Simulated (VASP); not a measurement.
# AuO2F (P1) in VASP: further runs

The runs below take AuO2F through single point, with PBEsol.

All numbers are computed with VASP 6.6.1; they aren't measurements. Logs are shortened: lines on timing, memory, paths and dates and some standing lists are left out, and cuts for length are marked.

## (1) The cell of the first run

The typed cell holds 16 atoms: a = 7.066 Å, b = 7.151 Å, c = 7.151 Å, α = 75.09°, β = 60.39°, γ = 60.39°.

## (2) Single point, PBEsol

File INCAR:

```
SYSTEM = AuO2F
PREC = Accurate ; ENCUT = 520
EDIFF = 1E-7 ; ISMEAR = -1
SIGMA = 0.1551 ; LREAL = Auto
LASPH = .True. ; NELM = 100
ALGO = Normal ; ISIF = 2
LWAVE = .False. ; LCHARG = .True.
GGA = PS ; LELF = .True.
LVHAR = .True. ; NBANDS = 74
```

File KPOINTS:

```
Automatic mesh
0
Gamma
  2 2 2
  0.5 0.5 0.5
```

File POSCAR:

```
AuO2F
1.0
    7.0657700351      0.0000000000      0.0000000000
    3.5328850176     -4.3574520247     -4.4345959309
    3.5328850176      4.3574520247     -4.4345959309
Au O F
4 8 4
Direct
    0.9908371812      0.7579239398      0.7164451125
    0.4880433786      0.2529033914      0.2587664508
    0.2798905922     -0.0224814383      0.0107964955
    0.7612032598      0.5095043864      0.5061838680
    0.4583823708      0.5267773657      0.3349083571
   -0.0339372954      0.0263420763      0.8115638024
    0.9664810831      0.0027347217      0.2703284883
    0.4620844439      0.4396214855      0.7225563274
    0.8072068515      0.9885745597      0.2645842594
    0.2976540920      0.4948769693      0.6632274172
    0.6515915348      0.5359353097      0.2848709276
    0.1516817029      1.0413117161      0.7821285986
    0.6003805911      0.9591230660      0.7947485655
    0.1348957869      0.4449307767      0.2400743618
    0.8802610878      0.5180796174      0.7159626911
    0.3785225654      0.0528480726      0.2171812646
```

Potentials or basis: VASP PAW PBE potentials, release 64 (Au, O, F).

Run with:

```bash
cat potpaw_PBE.64/Au/POTCAR potpaw_PBE.64/O/POTCAR potpaw_PBE.64/F/POTCAR > POTCAR
mpirun -np 1 vasp_std > vasp.out
```

OUTCAR:

```text
SYSTEM = AuO2F
   PREC = Accurate
   ENCUT = 520
   EDIFF = 1E-7
   ISMEAR = -1
   LREAL = Auto
   LASPH = .True.
   NELM = 100
   ISIF = 2
   GGA = PS

 ion  position               nearest neighbor table
   1  0.991  0.758  0.716-  10 1.98   6 2.10  15 2.21  13 2.23
   2  0.488  0.253  0.259-   5 2.05  16 2.07   9 2.12  14 2.23
   3  0.280  0.978  0.011-  13 1.97   7 2.02  12 2.09  16 2.18
   4  0.761  0.510  0.506-  11 2.01  15 2.08   8 2.13  14 2.26
   5  0.458  0.527  0.335-  11 1.26   2 2.05
   6  0.966  0.026  0.812-  12 1.28   1 2.10
   7  0.966  0.003  0.270-   9 1.20   3 2.02
   8  0.462  0.440  0.723-  10 1.28   4 2.13
   9  0.807  0.989  0.265-   7 1.20   2 2.12
  10  0.298  0.495  0.663-   8 1.28   1 1.98
  11  0.652  0.536  0.285-   5 1.26   4 2.01
  12  0.152  0.041  0.782-   6 1.28   3 2.09
  13  0.600  0.959  0.795-   3 1.97   1 2.23
  14  0.135  0.445  0.240-   2 2.23   4 2.26
  15  0.880  0.518  0.716-   4 2.08   1 2.21
  16  0.379  0.053  0.217-   2 2.07   3 2.18

  LATTYP: Found a body centered orthorhombic cell.
 ALAT       =     7.0657700351
 B/A-ratio  =     1.2333976348
 C/A-ratio  =     1.2552335864

  Lattice vectors:

 A1 = (  -3.5328850176,   4.3574520247,   4.4345959309)
 A2 = (   3.5328850175,  -4.3574520247,   4.4345959309)
 A3 = (   3.5328850176,   4.3574520247,  -4.4345959309)

Analysis of symmetry for initial positions (statically):
=====================================================================
 Subroutine PRICEL returns:
 Original cell was already a primitive cell.

 Routine SETGRP: Setting up the symmetry group for a
 body centered orthorhombic supercell.

 Subroutine GETGRP returns: Found  1 space group operations
 (whereof  1 operations were pure point group operations)
 out of a pool of  8 trial point group operations.

The static configuration has the point symmetry C_1 .

Analysis of symmetry for dynamics (positions and initial velocities):
=====================================================================
 Subroutine PRICEL returns:
 Original cell was already a primitive cell.

 Routine SETGRP: Setting up the symmetry group for a
 body centered orthorhombic supercell.

 Subroutine GETGRP returns: Found  1 space group operations
 (whereof  1 operations were pure point group operations)
 out of a pool of  8 trial point group operations.

The dynamic configuration has the point symmetry C_1 .

 Subroutine INISYM returns: Found  1 space group operations
 (whereof  1 operations are pure point group operations),
 and found     1 'primitive' translations

----------------------------------------------------------------------------------------

                                     Primitive cell

  volume of cell :     273.0714

  direct lattice vectors                    reciprocal lattice vectors
     7.065770035  0.000000000  0.000000000     0.141527391  0.000000000  0.112749844
     3.532885018 -4.357452025 -4.434595931     0.000000000 -0.114745956 -0.112749844
     3.532885018  4.357452025 -4.434595931     0.000000000  0.114745956 -0.112749844

  length of vectors
     7.065770035  7.150825530  7.150825530     0.180948970  0.160870015  0.160870015

  position of ions in fractional coordinates (direct lattice)
     0.990837181  0.757923940  0.716445112
     0.488043379  0.252903391  0.258766451
     0.279890592  0.977518562  0.010796496
     0.761203260  0.509504386  0.506183868
     0.458382371  0.526777366  0.334908357
     0.966062705  0.026342076  0.811563802
[... 8 lines left out ...]
     0.880261088  0.518079617  0.715962691
     0.378522565  0.052848073  0.217181265

  ion indices of the primitive-cell ions
   primitive index   ion index
                 1           1
                 2           2
                 3           3
                 4           4
                 5           5
                 6           6
[... 8 lines left out ...]
                15          15
                16          16

----------------------------------------------------------------------------------------

 KPOINTS: Automatic mesh

Automatic generation of k-mesh.
 Grid dimensions read from file:
 generate k-points for:    2    2    2

 Generating k-lattice:

  Cartesian coordinates                     Fractional coordinates (reciprocal lattice)
     0.070763696  0.000000000  0.056374922     0.500000000  0.000000000  0.000000000
     0.000000000 -0.057372978 -0.056374922     0.000000000  0.500000000  0.000000000
     0.000000000  0.057372978 -0.056374922     0.000000000  0.000000000  0.500000000

  Length of vectors
     0.090474485  0.080435008  0.080435008

  Shift w.r.t. Gamma in fractional coordinates (k-lattice)
     0.500000000  0.500000000  0.500000000

 Subroutine IBZKPT returns following result:
 ===========================================

 Found      8 irreducible k-points:

 Following reciprocal coordinates:
            Coordinates               Weight
  0.250000  0.250000  0.250000      2.000000
[... 35 lines left out ...]
   PSTRESS=    0.0 pullay stress
   NELECT =     120.0000    total number of electrons
   NUPDOWN=      -1.0000    fix difference up-down
   EMIN   =  10.00;   EMAX   =-10.00  energy-range for DOS
   EFERMI =   0.00;   METHOD = LEGACY
   ISMEAR =    -1;   SIGMA  =   0.16  broadening in eV -4-tet -1-fermi 0-gaus
   EFERMI_NEDOS =   21; number of points for ismear=-14 and -15
   IALGO  =     38    algorithm
   IMIX   =      4    mixing-type and parameters
     AMIX     =   0.40;   BMIX     =  1.00
     AMIX_MAG =   1.60;   BMIX_MAG =  1.00
  volume/ion in A,a.u.               =      17.07       115.17
  Fermi-wavevector in a.u.,A,eV,Ry     =   1.244638  2.352026 21.077121  1.549125
  Thomas-Fermi vector in A             =   2.378896
   LORBIT       =      0    0 simple, 1 ext, 2 COOP (PROOUT), +10 PAW based schemes
   GGA     = PS    functional components
   LHFCALC =     F    Hartree Fock is set to
   AEXX    =    0.0000 exact exchange contribution
   IVDW    =     0    specifies the selected vdW correction
   LEPSILON=     F    determine dielectric tensor
   LRPA    =     F    only Hartree local field effects (RPA)
 non-spin polarized calculation
  energy-cutoff  :      520.00
  volume of cell :      273.07
 maximum number of plane-waves:      7365
 NGX is ok and might be reduce to    54
   NGX = 27   NGY = 27   NGZ = 27

 number of electron     119.9999996 magnetization

 Free energy of the ion-electron system (eV)
  ---------------------------------------------------
  ext. energy  EPLUGINS =         0.00000000
  ---------------------------------------------------
  free energy    TOTEN  =       -67.60164653 eV

  energy without entropy =      -67.45441555  energy(sigma->0) =      -67.52803104

 E-fermi :   0.7556     XC(G=0):  -8.7805

 val. band max:        0.2608616471   @ k =  -0.2500   0.2500   0.2500
 cond. band min:       1.2029911047   @ k =   0.2500   0.2500   0.2500
 fundamental gap:      0.9421294576
 Fermi energy:         0.7556487263

 k-point     1 :       0.2500    0.2500    0.2500
  band No.  band energies     occupation
      1     -26.5798      2.00000
      2     -25.2958      2.00000
      3     -24.6752      2.00000
      4     -24.5614      2.00000
      5     -22.1062      2.00000
      6     -21.6672      2.00000
[... 64 lines left out ...]
     71       7.0659      0.00000
     72       7.4036      0.00000

 k-point     2 :       0.2500    0.0000    0.0000
  band No.  band energies     occupation
      1     -26.5796      2.00000
      2     -25.2959      2.00000
      3     -24.6751      2.00000
      4     -24.5616      2.00000
      5     -22.1071      2.00000
      6     -21.6668      2.00000
[... 64 lines left out ...]
     71       6.9903      0.00000
     72       7.4300      0.00000

 k-point     3 :      -0.2500    0.2500    0.2500
  band No.  band energies     occupation
      1     -26.5794      2.00000
      2     -25.2955      2.00000
      3     -24.6748      2.00000
      4     -24.5617      2.00000
      5     -22.1083      2.00000
      6     -21.6671      2.00000
[... 364 lines left out ...]
     71       7.0411      0.00000
     72       7.6106      0.00000

 k-point     8 :      -0.2500    0.0000    0.5000
  band No.  band energies     occupation
      1     -26.5796      2.00000
      2     -25.2956      2.00000
      3     -24.6754      2.00000
      4     -24.5615      2.00000
      5     -22.1071      2.00000
      6     -21.6667      2.00000
[... 64 lines left out ...]
     71       7.0244      0.00000
     72       7.5345      0.00000
 [bands above 72 left out]

------------------------ aborting loop because EDIFF is reached ----------------------------------------

  FORCE on cell =-STRESS in cart. coord.  units (eV):
  Direction    XX          YY          ZZ          XY          YZ          ZX
  --------------------------------------------------------------------------------------
  -------------------------------------------------------------------------------------
  Total        5.3843860      1.5776680     -0.3971164     -2.0877643     -3.2403589      0.2336591
  in kB       31.5915261      9.2565690     -2.3299805    -12.2494303    -19.0119881      1.3709359
  external PRESSURE =      12.8393715 kB  Pullay stress =       0.0000000 kB

 VOLUME and BASIS-vectors are now :
 -----------------------------------------------------------------------------
  energy-cutoff  :      520.00
  volume of cell :      273.07
      direct lattice vectors                 reciprocal lattice vectors
     7.065770035  0.000000000  0.000000000     0.141527391  0.000000000  0.112749844
     3.532885018 -4.357452025 -4.434595931     0.000000000 -0.114745956 -0.112749844
     3.532885018  4.357452025 -4.434595931     0.000000000  0.114745956 -0.112749844

 POSITION                                       TOTAL-FORCE (eV/Angst)
 -----------------------------------------------------------------------------------
     12.20980     -0.18074     -6.53823        -1.037764      0.228516     -1.627808
      5.25607      0.02555     -2.26905        -1.134068     -0.271038     -0.513747
      5.46925     -4.21245     -4.38278        -1.175628      0.224784     -1.334792
      8.96680     -0.01447     -4.50417        -0.245154      0.188684      0.426795
      6.28306     -0.83606     -3.82123        -1.953793     -0.291314      1.081982
      9.78620      3.42157     -3.71577        -1.171796      0.800764      0.162081
[... 8 lines left out ...]
     10.57945      0.86227     -5.47248         0.250326     -0.227742      0.057356
      3.62854      0.71607     -1.19747         0.007092      0.781510      0.808840
 -----------------------------------------------------------------------------------
    total drift:                               -0.011279     -0.001869      0.003912

  FREE ENERGIE OF THE ION-ELECTRON SYSTEM (eV)
  ---------------------------------------------------
  free  energy   TOTEN  =       -67.6016465309 eV

  energy  without entropy=      -67.4544155454  energy(sigma->0) =      -67.52803104
```

Wall time 4.3 min (1 thread of Intel Xeon 6975P-C (Granite Rapids), shared host); peak memory 0.43 GiB.

Results:

| Quantity | Value |
| --- | --- |
| Free energy | -67.6016 eV |
| Pressure | 1.3 GPa |
| Largest force | 6.844 eV/Å |
| Band gap on the k mesh | 0.94 eV (least direct gap 0.98 eV) |

Forces on the atoms (eV/Å):
```
Au  -1.038  0.229 -1.628
Au  -1.134 -0.271 -0.514
Au  -1.176  0.225 -1.335
Au  -0.245  0.189  0.427
O   -1.954 -0.291  1.082
O   -1.172  0.801  0.162
O    6.662 -0.123 -0.859
O    1.016  0.099 -1.048
O   -6.814 -0.276  0.582
O   -0.242  1.160  0.368
O    2.558 -1.108  0.881
O    1.523 -0.380  0.664
F    1.262 -0.820  1.092
F    0.497  0.015 -0.742
F    0.250 -0.228  0.057
F    0.007  0.782  0.809
```

Caveat: the k points lie up to 0.57 Å⁻¹ apart; the standard files for N, O and F lose accuracy on very short bonds; the atoms stand as in a frame of molecular dynamics; the PAW data sets were made with another functional, which shifts forces and pressure a little; spin-orbit coupling is left out, which moves the levels of the heavy elements; a shifted mesh leaves out Γ, where band edges can lie. A k mesh can miss the band edges.

## (3) Single point, PBEsol

File INCAR:

```
  PREC = Accurate
  ENCUT = 520
  EDIFF = 1E-6
  ISMEAR = -1
  SIGMA = 0.1551
  LREAL = Auto
  LASPH = T
  NELM = 100
  ALGO = Normal
  ISIF = 2
  LWAVE = F
  LCHARG = T
  GGA = PS
  LELF = T
  LVHAR = T
  NBANDS = 74
```

KPOINTS is that of step 2.

File POSCAR:

```
AuO2F
1.0
    7.0657700351      0.0000000000      0.0000000000
    3.5328850176     -4.3574520247     -4.4345959309
    3.5328850176      4.3574520247     -4.4345959309
Au O F
4 8 4
Direct
    1.0063415732      0.7627959787      0.6918910098
    0.4882967978      0.2558693812      0.2679424917
    0.2678168247     -0.0358293429      0.0298053442
    0.7463929698      0.5154826537      0.5091495949
    0.4931008799      0.5411547180      0.2686507425
   -0.0270270429     -0.0354479302      0.8591333475
    0.9394236492      0.0326747635      0.3133612732
    0.4448580646      0.4414218983      0.7517573862
    0.7832539676      1.0237873124      0.2554557322
    0.3182539583      0.4479307070      0.6689153546
    0.6776403107      0.5709102557      0.2399755738
    0.1327074050      1.0322605622      0.8131767961
    0.5827890287      0.9922716287      0.7333859327
    0.1566975203      0.4379166505      0.2845306818
    0.9151378297      0.5447584134      0.6634341893
    0.4538886204     -0.0035735942      0.1876909327
```

Potentials or basis: VASP PAW PBE potentials, release 64 (Au, O, F).

Run with:

```bash
cat potpaw_PBE.64/Au/POTCAR potpaw_PBE.64/O/POTCAR potpaw_PBE.64/F/POTCAR > POTCAR
mpirun -np 1 vasp_std > vasp.out
```

Run time: 4 min. Hardware: 1 thread of Intel Xeon 6975P-C (Granite Rapids), shared host; peak memory 0.43 GiB.

Results (log left out):

| Quantity | Value |
| --- | --- |
| Free energy | -67.1828 eV |
| Pressure | -3.7 GPa |
| Largest force | 2.619 eV/Å |
| Band gap on the k mesh | 0.70 eV (least direct gap 0.75 eV) |

Forces on the atoms (eV/Å):
```
Au  -0.830  0.857 -0.187
Au  -1.074 -0.471  0.252
Au   1.688 -1.263 -0.851
Au  -0.124 -0.617  0.516
O    0.667 -0.350 -0.630
O   -0.195 -0.536 -0.382
O   -1.147 -1.020  1.258
O    1.077 -1.005  0.569
O    2.087  1.516  0.452
O   -0.452 -0.490 -0.976
O   -0.753  1.916  0.180
O    0.365  0.315  0.364
F   -0.205  1.218 -0.222
F   -0.384 -0.606 -0.025
F   -0.396  0.594 -0.024
F   -0.325 -0.060 -0.294
```

Stress tensor (GPa, compression positive):
```
-5.43  1.29  0.05
 1.29 -3.47  1.52
 0.05  1.52 -2.07
```

Levels at points of the mesh, in eV from the valence-band top:
| k point | band 56 | band 57 | band 58 | band 59 | band 60 | band 61 | band 62 | band 63 | band 64 | band 65 |
| --- | --- | --- | --- | --- | --- | --- | --- | --- | --- | --- |
| (0.25, 0.25, 0.25) | -0.81 | -0.65 | -0.34 | -0.22 | -0.06 | 0.70 | 0.85 | 1.09 | 1.51 | 2.83 |

Caveat: the k points lie up to 0.57 Å⁻¹ apart; the atoms stand as in a frame of molecular dynamics; the PAW data sets were made with another functional, which shifts forces and pressure a little; spin-orbit coupling is left out, which moves the levels of the heavy elements; a shifted mesh leaves out Γ, where band edges can lie.

## (4) Single point, PBEsol

File INCAR:

```
SYSTEM = AuO2F
PREC = Accurate
ENCUT = 520
EDIFF = 1E-6
ISMEAR = -1
SIGMA = 0.1551
LREAL = Auto
LASPH = .True.
NELM = 100
ALGO = Normal
ISIF = 2
LWAVE = .False.
LCHARG = .False.
GGA = PS
NBANDS = 74
```

KPOINTS is that of step 3.

File POSCAR:

```
AuO2F
1.0
    7.0657700351      0.0000000000      0.0000000000
    3.5328850176     -4.3574520247     -4.4345959309
    3.5328850176      4.3574520247     -4.4345959309
Au O F
4 8 4
Direct
    1.0067686219      0.7665779869      0.6790112167
    0.4829211475      0.2571768950      0.2718737866
    0.2659365490     -0.0338872539      0.0454003660
    0.7381008241      0.5220060439      0.5014502238
    0.5395981216      0.5358500452      0.2188987644
   -0.0416146002     -0.0343985892      0.8821700792
    0.9593205826      0.0484217062      0.2916891006
    0.4657542357      0.4964235436      0.7357599710
    0.7864226088      0.9955730675      0.2833515715
    0.2960250067      0.4922810883      0.7193706797
    0.7300643622      0.4768161682      0.2384683920
    0.1785929575      0.9554341579      0.8158916004
    0.6037744961      0.9391558047      0.7324639134
    0.1468021043      0.4896074938      0.2871313690
    0.9079088249      0.5276933275      0.6679459331
    0.4788335379     -0.0512636995      0.1796370641
```

Run with:

```bash
cat potpaw_PBE.64/Au/POTCAR potpaw_PBE.64/O/POTCAR potpaw_PBE.64/F/POTCAR > POTCAR
mpirun -np 1 vasp_std > vasp.out
```

Run time: 3.9 min. Hardware: 1 thread of Intel Xeon 6975P-C (Granite Rapids), shared host; peak memory 0.43 GiB.

Results (log left out):

| Quantity | Value |
| --- | --- |
| Free energy | -66.9192 eV |
| Pressure | -3.3 GPa |
| Largest force | 3.838 eV/Å |
| Band gap on the k mesh | 0.62 eV (least direct gap 0.65 eV) |

Forces on the atoms (eV/Å):
```
Au  -1.102  1.327 -1.311
Au  -0.801  0.202  0.677
Au   1.615 -1.798  2.468
Au   2.701 -1.707  2.126
O   -1.550  1.083  0.114
O    0.651 -0.796  1.306
O   -3.424  1.296 -0.602
O   -0.223  1.357 -2.090
O    2.428 -1.263 -1.074
O   -1.326 -0.575  0.709
O    2.029 -0.305 -0.019
O   -0.356  0.308 -0.938
F    0.056  0.761 -0.706
F   -0.249 -0.054  0.593
F   -0.188  0.409 -0.360
F   -0.262 -0.245 -0.894
```

Stress tensor (GPa, compression positive):
```
-5.85 -1.04 -0.15
-1.04 -1.85 -1.95
-0.15 -1.95 -2.33
```

Levels at points of the mesh, in eV from the valence-band top:
| k point | band 57 | band 58 | band 59 | band 60 | band 61 | band 62 | band 63 | band 64 |
| --- | --- | --- | --- | --- | --- | --- | --- | --- |
| (0.25, 0.25, 0.25) | -0.81 | -0.52 | -0.39 | -0.03 | 0.62 | 0.83 | 1.16 | 1.41 |

Caveat: the k points lie up to 0.57 Å⁻¹ apart; the atoms stand as in a frame of molecular dynamics; the PAW data sets were made with another functional, which shifts forces and pressure a little; spin-orbit coupling is left out, which moves the levels of the heavy elements; a shifted mesh leaves out Γ, where band edges can lie. A k mesh can miss the band edges.

## (5) Overview

```tsv
cell	gap on the mesh (eV)	pressure (GPa)	largest force (eV/Å)
as given, atomic positions A	0.94	1.3	6.84
as given, atomic positions B	0.70	-3.7	2.62
as given, atomic positions C	0.62	-3.3	3.84
```

Alike in all rows: task single point; level PBEsol; potentials or basis VASP PAW PBE potentials, release 64 (Au, O, F); no spin polarisation; k mesh 2 × 2 × 2, shifted; cutoff (eV) 520; smearing fermi-dirac 0.1551 eV.

Caveats: all runs use coarse meshes; the atoms stand as in a frame of molecular dynamics; the PAW data sets were made with another functional, which shifts forces and pressure a little; spin-orbit coupling is left out, which moves the levels of the heavy elements; a shifted mesh leaves out Γ, where band edges can lie; the standard files for N, O and F lose accuracy on very short bonds (at least some runs).

Total energies depend on the potentials used, so only differences within one code and one set of settings carry meaning.
